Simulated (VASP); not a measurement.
# MgO (Fm-3m) in VASP: further runs

One crystal, MgO, is run at these levels: LDA; tasks: single point, relaxation of cell and atoms.

Everything below comes from runs of VASP 6.6.1. Logs are shortened: lines on timing, memory, paths and dates and some standing lists are left out, and cuts for length are marked.

**The experiment to reproduce.**

“Electronic structure of alkaline earth and post-transition metal oxides”, 2009, arxiv:0908.1581 quotes, for a bulk crystal of MgO: band gap 7.83 eV.

How close the calculation comes is told below.

**1. The structure**

The structure is cubic, space group Fm-3m (No. 225). Conventional cell: a = 4.161 Å, b = 4.161 Å, c = 4.161 Å, α = 90.00°, β = 90.00°, γ = 90.00°. Mg (site symmetry m-3m) is surrounded by 6 O at 2.08 Å. O (site symmetry m-3m) has 6 Mg at 2.08 Å as nearest neighbours.

The cell is a database's computed one.

**2. Single point, LDA**

File INCAR:

```
SYSTEM = MgO
ALGO     = Normal         ! electronic algorithm
EDIFF    = 1E-6           ! SCF threshold, eV
ENCUT    = 520            ! plane-wave cutoff, eV
GGA      = CA             ! functional
ISIF     = 2              ! what is computed and relaxed
ISMEAR   = 0              ! smearing method
LASPH    = .TRUE.         ! aspherical terms in the spheres
LCHARG   = .TRUE.         ! write CHGCAR
LELF     = .TRUE.         ! ELF
LREAL    = .FALSE.        ! projectors in reciprocal space
LVHAR    = .TRUE.       
LWAVE    = .FALSE.        ! write WAVECAR
NBANDS   = 11             ! bands
NELM     = 60             ! most SCF steps
PREC     = Accurate       ! precision mode
SIGMA    = 0.01           ! smearing width, eV
```

File KPOINTS:

```
k-points
0
G
  11 11 11
  0 0 0
```

File POSCAR:

```
MgO
1.0
    0.0000000000      2.0802965459      2.0802965459
    2.0802965459      0.0000000000      2.0802965459
    2.0802965459      2.0802965459      0.0000000000
Mg O
1 1
Direct
    0.0000000000      0.0000000000      0.0000000000
    0.5000000000      0.5000000000      0.5000000000
```

Potentials or basis: VASP PAW LDA potentials, release 64 (Mg, O).

The run is started by

```sh
$ cat potpaw_LDA.64/Mg/POTCAR potpaw_LDA.64/O/POTCAR > POTCAR
$ mpirun -np 1 vasp_std > vasp.out
```

OUTCAR:

```text
SYSTEM = MgO
   EDIFF = 1E-6
   ENCUT = 520
   GGA = CA
   ISIF = 2
   ISMEAR = 0
   LASPH = .TRUE.
   LREAL = .FALSE.
   NELM = 60
   PREC = Accurate

 ion  position               nearest neighbor table
   1  0.000  0.000  0.000-   2 2.08   2 2.08   2 2.08   2 2.08   2 2.08   2 2.08
   2  0.500  0.500  0.500-   1 2.08   1 2.08   1 2.08   1 2.08   1 2.08   1 2.08

  LATTYP: Found a face centered cubic cell.
 ALAT       =     4.1605930918

  Lattice vectors:

 A1 = (   0.0000000000,   2.0802965459,   2.0802965459)
 A2 = (   2.0802965459,   0.0000000000,   2.0802965459)
 A3 = (   2.0802965459,   2.0802965459,   0.0000000000)

Analysis of symmetry for initial positions (statically):
=====================================================================
 Subroutine PRICEL returns:
 Original cell was already a primitive cell.

 Routine SETGRP: Setting up the symmetry group for a
 face centered cubic supercell.

 Subroutine GETGRP returns: Found 48 space group operations
 (whereof 48 operations were pure point group operations)
 out of a pool of 48 trial point group operations.

The static configuration has the point symmetry O_h .

Analysis of symmetry for dynamics (positions and initial velocities):
=====================================================================
 Subroutine PRICEL returns:
 Original cell was already a primitive cell.

 Routine SETGRP: Setting up the symmetry group for a
 face centered cubic supercell.

 Subroutine GETGRP returns: Found 48 space group operations
 (whereof 48 operations were pure point group operations)
 out of a pool of 48 trial point group operations.

The dynamic configuration has the point symmetry O_h .

 Subroutine INISYM returns: Found 48 space group operations
 (whereof 48 operations are pure point group operations),
 and found     1 'primitive' translations

----------------------------------------------------------------------------------------

                                     Primitive cell

  volume of cell :      18.0055

  direct lattice vectors                    reciprocal lattice vectors
     0.000000000  2.080296546  2.080296546    -0.240350349  0.240350349  0.240350349
     2.080296546  0.000000000  2.080296546     0.240350349 -0.240350349  0.240350349
     2.080296546  2.080296546  0.000000000     0.240350349  0.240350349 -0.240350349

  length of vectors
     2.941983589  2.941983589  2.941983589     0.416299015  0.416299015  0.416299015

  position of ions in fractional coordinates (direct lattice)
     0.000000000  0.000000000  0.000000000
     0.500000000  0.500000000  0.500000000

  ion indices of the primitive-cell ions
   primitive index   ion index
                 1           1
                 2           2

----------------------------------------------------------------------------------------

 KPOINTS: k-points

Automatic generation of k-mesh.
 Grid dimensions read from file:
 generate k-points for:   11   11   11

 Generating k-lattice:

  Cartesian coordinates                     Fractional coordinates (reciprocal lattice)
    -0.021850032  0.021850032  0.021850032     0.090909091  0.000000000  0.000000000
     0.021850032 -0.021850032  0.021850032     0.000000000  0.090909091  0.000000000
     0.021850032  0.021850032 -0.021850032     0.000000000  0.000000000  0.090909091

  Length of vectors
     0.037845365  0.037845365  0.037845365

  Shift w.r.t. Gamma in fractional coordinates (k-lattice)
     0.000000000  0.000000000  0.000000000

 Subroutine IBZKPT returns following result:
 ===========================================

 Found     56 irreducible k-points:

 Following reciprocal coordinates:
            Coordinates               Weight
  0.000000  0.000000  0.000000      1.000000
  0.090909  0.000000  0.000000      8.000000
  0.181818  0.000000  0.000000      8.000000
  0.272727  0.000000  0.000000      8.000000
  0.363636  0.000000  0.000000      8.000000
  0.454545  0.000000  0.000000      8.000000
[... 16 lines left out ...]
 -0.272727  0.181818  0.000000     24.000000
 -0.181818  0.181818  0.000000     12.000000
 [... further k-points ...]
   k-points           NKPTS =     56   k-points in BZ     NKDIM =     56   number of bands    NBANDS=     11
   number of dos      NEDOS =    301   number of ions     NIONS =      2
   total plane-waves  NPLWV =  13824
   dimension x,y,z NGX =    24 NGY =   24 NGZ =   24
   dimension x,y,z NGXF=    48 NGYF=   48 NGZF=   48
   ions per type =               1   1
   NGX,Y,Z   is equivalent  to a cutoff of  13.56, 13.56, 13.56 a.u.
   NGXF,Y,Z  is equivalent  to a cutoff of  27.12, 27.12, 27.12 a.u.
 SYSTEM =  MgO
   PREC   = accura    normal or accurate (medium, high low for compatibility)
   ISTART =      0    job   : 0-new  1-cont  2-samecut
   ICHARG =      2    charge: 1-file 2-atom 10-const
   ISPIN  =      1    spin polarized calculation?
   LNONCOLLINEAR =      F non collinear calculations
   LSORBIT =      F    spin-orbit coupling
   LASPH  =      T    aspherical Exc in radial PAW
   ENCUT  =  520.0 eV  38.22 Ry    6.18 a.u.   5.47  5.47  5.47*2*pi/ulx,y,z
   NELM   =     60;   NELMIN=  2; NELMDL= -5     # of ELM steps
   EDIFF  = 0.1E-05   stopping-criterion for ELM
   LREAL  =      F    real-space projection
   EDIFFG = 0.1E-04   stopping-criterion for IOM
   NSW    =      0    number of steps for IOM
   IBRION =     -1    ionic relax: 0-MD 1-quasi-New 2-CG
   NFREE  =      0    steps in history (QN), initial steepest desc. (CG)
   ISIF   =      2    stress and relaxation
   ISYM   =      2    0-nonsym 1-usesym 2-fastsym
   POTIM  = 0.5000    time-step for ionic-motion
   TEBEG  =    0.0;   TEEND  =   0.0 temperature during run
   PSTRESS=    0.0 pullay stress
   NELECT =       8.0000    total number of electrons
   NUPDOWN=      -1.0000    fix difference up-down
   EMIN   =  10.00;   EMAX   =-10.00  energy-range for DOS
   EFERMI =   0.00;   METHOD = LEGACY
   ISMEAR =     0;   SIGMA  =   0.01  broadening in eV -4-tet -1-fermi 0-gaus
   EFERMI_NEDOS =   21; number of points for ismear=-14 and -15
   IALGO  =     38    algorithm
   IMIX   =      4    mixing-type and parameters
     AMIX     =   0.40;   BMIX     =  1.00
     AMIX_MAG =   1.60;   BMIX_MAG =  1.00
  volume/ion in A,a.u.               =       9.00        60.75
  Fermi-wavevector in a.u.,A,eV,Ry     =   1.249212  2.360669 21.232318  1.560531
  Thomas-Fermi vector in A             =   2.383263
   LORBIT       =      0    0 simple, 1 ext, 2 COOP (PROOUT), +10 PAW based schemes
   GGA     = CA    functional components
   LHFCALC =     F    Hartree Fock is set to
   AEXX    =    0.0000 exact exchange contribution
   IVDW    =     0    specifies the selected vdW correction
   LEPSILON=     F    determine dielectric tensor
   LRPA    =     F    only Hartree local field effects (RPA)
 non-spin polarized calculation
 Gauss-broadening in eV      SIGMA  =   0.01
  energy-cutoff  :      520.00
  volume of cell :       18.01
 maximum number of plane-waves:       531
 NGX is ok and might be reduce to    24
   NGX = 11   NGY = 11   NGZ = 11

 number of electron       8.0000001 magnetization

 Free energy of the ion-electron system (eV)
  ---------------------------------------------------
  ext. energy  EPLUGINS =         0.00000000
  ---------------------------------------------------
  free energy    TOTEN  =       -13.44458349 eV

  energy without entropy =      -13.44458349  energy(sigma->0) =      -13.44458349

 E-fermi :   3.2694     XC(G=0): -11.7710

 val. band max:        3.1662484194   @ k =   0.0000   0.0000   0.0000
 cond. band min:       8.1908891295   @ k =   0.0000   0.0000   0.0000
 fundamental gap:      5.0246407101
 Fermi energy:         3.2693538139

 k-point     1 :       0.0000    0.0000    0.0000
  band No.  band energies     occupation
      1     -14.0340      2.00000
      2       3.1662      2.00000
      3       3.1662      2.00000
      4       3.1662      2.00000
      5       8.1909      0.00000
      6      18.8917      0.00000
      7      18.8917      0.00000
      8      18.8917      0.00000
      9      23.0138      0.00000
     10      24.7033      0.00000
     11      24.7033      0.00000

 k-point     2 :       0.0909    0.0000    0.0000
  band No.  band energies     occupation
      1     -13.9364      2.00000
      2       2.6037      2.00000
      3       3.1049      2.00000
      4       3.1049      2.00000
      5       8.7149      0.00000
      6      17.8134      0.00000
      7      19.1038      0.00000
      8      19.1038      0.00000
      9      24.0929      0.00000
     10      24.0929      0.00000
     11      24.4891      0.00000

 k-point     3 :       0.1818    0.0000    0.0000
  band No.  band energies     occupation
      1     -13.6635      2.00000
      2       1.3903      2.00000
      3       2.9452      2.00000
      4       2.9452      2.00000
      5       9.7701      0.00000
      6      16.3898      0.00000
      7      19.5828      0.00000
      8      19.5828      0.00000
      9      23.3759      0.00000
     10      23.3759      0.00000
     11      25.7209      0.00000

 k-point     4 :       0.2727    0.0000    0.0000
  band No.  band energies     occupation
      1     -13.2750      2.00000
      2       0.0848      2.00000
      3       2.7456      2.00000
      4       2.7456      2.00000
      5      10.6683      0.00000
      6      15.6425      0.00000
      7      19.8504      0.00000
      8      19.8504      0.00000
      9      23.5131      0.00000
     10      23.5131      0.00000
     11      25.2610      0.00000
[... 239 lines left out ...]
 k-point    22 :      -0.3636    0.1818    0.0000
  band No.  band energies     occupation
      1     -12.5394      2.00000
      2      -1.0552      2.00000
      3       1.3265      2.00000
      4       2.3714      2.00000
      5      12.4883      0.00000
      6      15.5043      0.00000
      7      17.3722      0.00000
      8      20.3596      0.00000
      9      24.1856      0.00000
     10      24.6907      0.00000
     11      27.9972      0.00000

 k-point    23 :      -0.2727    0.1818    0.0000
  band No.  band energies     occupation
      1     -12.8092      2.00000
      2      -0.5059      2.00000
      3       1.5125      2.00000
      4       2.5573      2.00000
      5      12.2537      0.00000
      6      15.0965      0.00000
      7      17.9439      0.00000
      8      20.6497      0.00000
      9      22.7708      0.00000
     10      24.6722      0.00000
     11      28.1348      0.00000

 k-point    24 :      -0.1818    0.1818    0.0000
  band No.  band energies     occupation
      1     -13.1586      2.00000
      2       0.1926      2.00000
      3       1.9769      2.00000
      4       2.7578      2.00000
      5      11.4495      0.00000
      6      15.1832      0.00000
      7      18.7458      0.00000
      8      21.1593      0.00000
      9      21.2518      0.00000
     10      24.5254      0.00000
     11      27.9643      0.00000

 [... further k-points ...]
[... 5 lines left out ...]
  --------------------------------------------------------------------------------------
  -------------------------------------------------------------------------------------
  Total       -0.2082967     -0.2082967     -0.2082967     -0.0000000     -0.0000000      0.0000000
  in kB      -18.5347721    -18.5347721    -18.5347721     -0.0000000     -0.0000000      0.0000000
  external PRESSURE =     -18.5347721 kB  Pullay stress =       0.0000000 kB

 VOLUME and BASIS-vectors are now :
 -----------------------------------------------------------------------------
  energy-cutoff  :      520.00
  volume of cell :       18.01
      direct lattice vectors                 reciprocal lattice vectors
     0.000000000  2.080296546  2.080296546    -0.240350349  0.240350349  0.240350349
     2.080296546  0.000000000  2.080296546     0.240350349 -0.240350349  0.240350349
     2.080296546  2.080296546  0.000000000     0.240350349  0.240350349 -0.240350349

 POSITION                                       TOTAL-FORCE (eV/Angst)
 -----------------------------------------------------------------------------------
      0.00000      0.00000      0.00000         0.000000      0.000000      0.000000
      2.08030      2.08030      2.08030        -0.000000     -0.000000     -0.000000
 -----------------------------------------------------------------------------------
    total drift:                               -0.000000     -0.000000      0.000000

  FREE ENERGIE OF THE ION-ELECTRON SYSTEM (eV)
  ---------------------------------------------------
  free  energy   TOTEN  =       -13.4445834923 eV

  energy  without entropy=      -13.4445834923  energy(sigma->0) =      -13.44458349
```

Run time: 3.5 s. Hardware: 1 thread of Intel Xeon 6975P-C (Granite Rapids), shared host; peak memory 0.13 GiB.

Results:

- Free energy: -13.4446 eV
- Pressure: -1.9 GPa
- Band gap on the k mesh: 5.02 eV, direct

Levels at points of the mesh, in eV from the valence-band top:
```csv
k point,band 1,band 2,band 3,band 4,band 5,band 6,band 7,band 8
"(0.00, 0.00, 0.00)",-17.20,0.00,0.00,0.00,5.02,15.73,15.73,15.73
```

**3. Relaxation of cell and atoms, LDA**

This run uses another cell than the first one, of 9.22 Å³/atom, 1.024 times its volume.

File INCAR:

```
SYSTEM = MgO
ALGO = Normal
EDIFF = 1E-7
EDIFFG = -0.005
ENCUT = 600
IBRION = 2
ISIF = 3
ISMEAR = 0
LASPH = .TRUE.
LCHARG = .FALSE.
LREAL = .FALSE.
LWAVE = .FALSE.
NELM = 60
NSW = 80
PREC = Accurate
SIGMA = 0.01
```

KPOINTS is that of step 2.

File POSCAR:

```
MgO
1.0
    0.0000000000      2.0970014000      2.0970014000
    2.0970014000      0.0000000000      2.0970014000
    2.0970014000      2.0970014000      0.0000000000
Mg O
1 1
Direct
    0.0000000000      0.0000000000      0.0000000000
    0.5000000000      0.5000000000      0.5000000000
```

Potentials or basis: VASP PAW LDA potentials, release 64 (Mg, O).

The run is started by

```sh
$ cat potpaw_LDA.64/Mg/POTCAR potpaw_LDA.64/O/POTCAR > POTCAR
$ mpirun -np 1 vasp_std > vasp.out
```

Run time: 5.9 s. Hardware: 1 thread of Intel Xeon 6975P-C (Granite Rapids), shared host; peak memory 0.14 GiB.

Results (log left out):

- Free energy: -13.4507 eV
- Relaxed volume: 8.89 Å³/atom
- Relaxed cell: a = 2.930 Å, b = 2.930 Å, c = 2.930 Å, α = 60.00°, β = 60.00°, γ = 60.00°
- Space group after relaxing (to 0.05 Å): Fm-3m (No. 225)
- Energy gained by relaxing: 6.4 meV/atom
- Ionic steps: 3
- Pressure after relaxing: 0.0 GPa
- Band gap on the k mesh: 5.15 eV, direct

Step by step:
```tsv
step	energy change (eV)	largest force (eV/Å)	pressure (GPa)	volume (Å³)
1	0.0000	0.0000	-6.03	18.44
2	-0.0107	0.0000	2.64	17.53
3	-0.0128	0.0000	0.01	17.78
```

Final structure:
```yaml
crystal:
  lattice:
    - [0.00000, 2.07174, 2.07174]
    - [2.07174, 0.00000, 2.07174]
    - [2.07174, 2.07174, 0.00000]
  atoms:
    - { symbol: Mg, position: [0.00000, 0.00000, 0.00000] }
    - { symbol: O, position: [0.50000, 0.50000, 0.50000] }
```

Levels at points of the mesh, in eV from the valence-band top:
```csv
k point,band 1,band 2,band 3,band 4,band 5,band 6,band 7,band 8
"(0.00, 0.00, 0.00)",-17.27,0.00,0.00,0.00,5.15,15.80,15.80,15.80
```

**4. How close it comes**

Step 2. A measured gap of MgO is 7.83 eV (quoted in “Electronic structure of alkaline earth and post-transition metal oxides”, 2009, arxiv:0908.1581); the calculated 5.02 eV misses it by -2.81 eV. The value is that of LDA, without temperature or zero-point motion. Semilocal functionals fall short of measured gaps as a rule. The cell is a database's relaxed one, not the measured one, which moves gaps too.
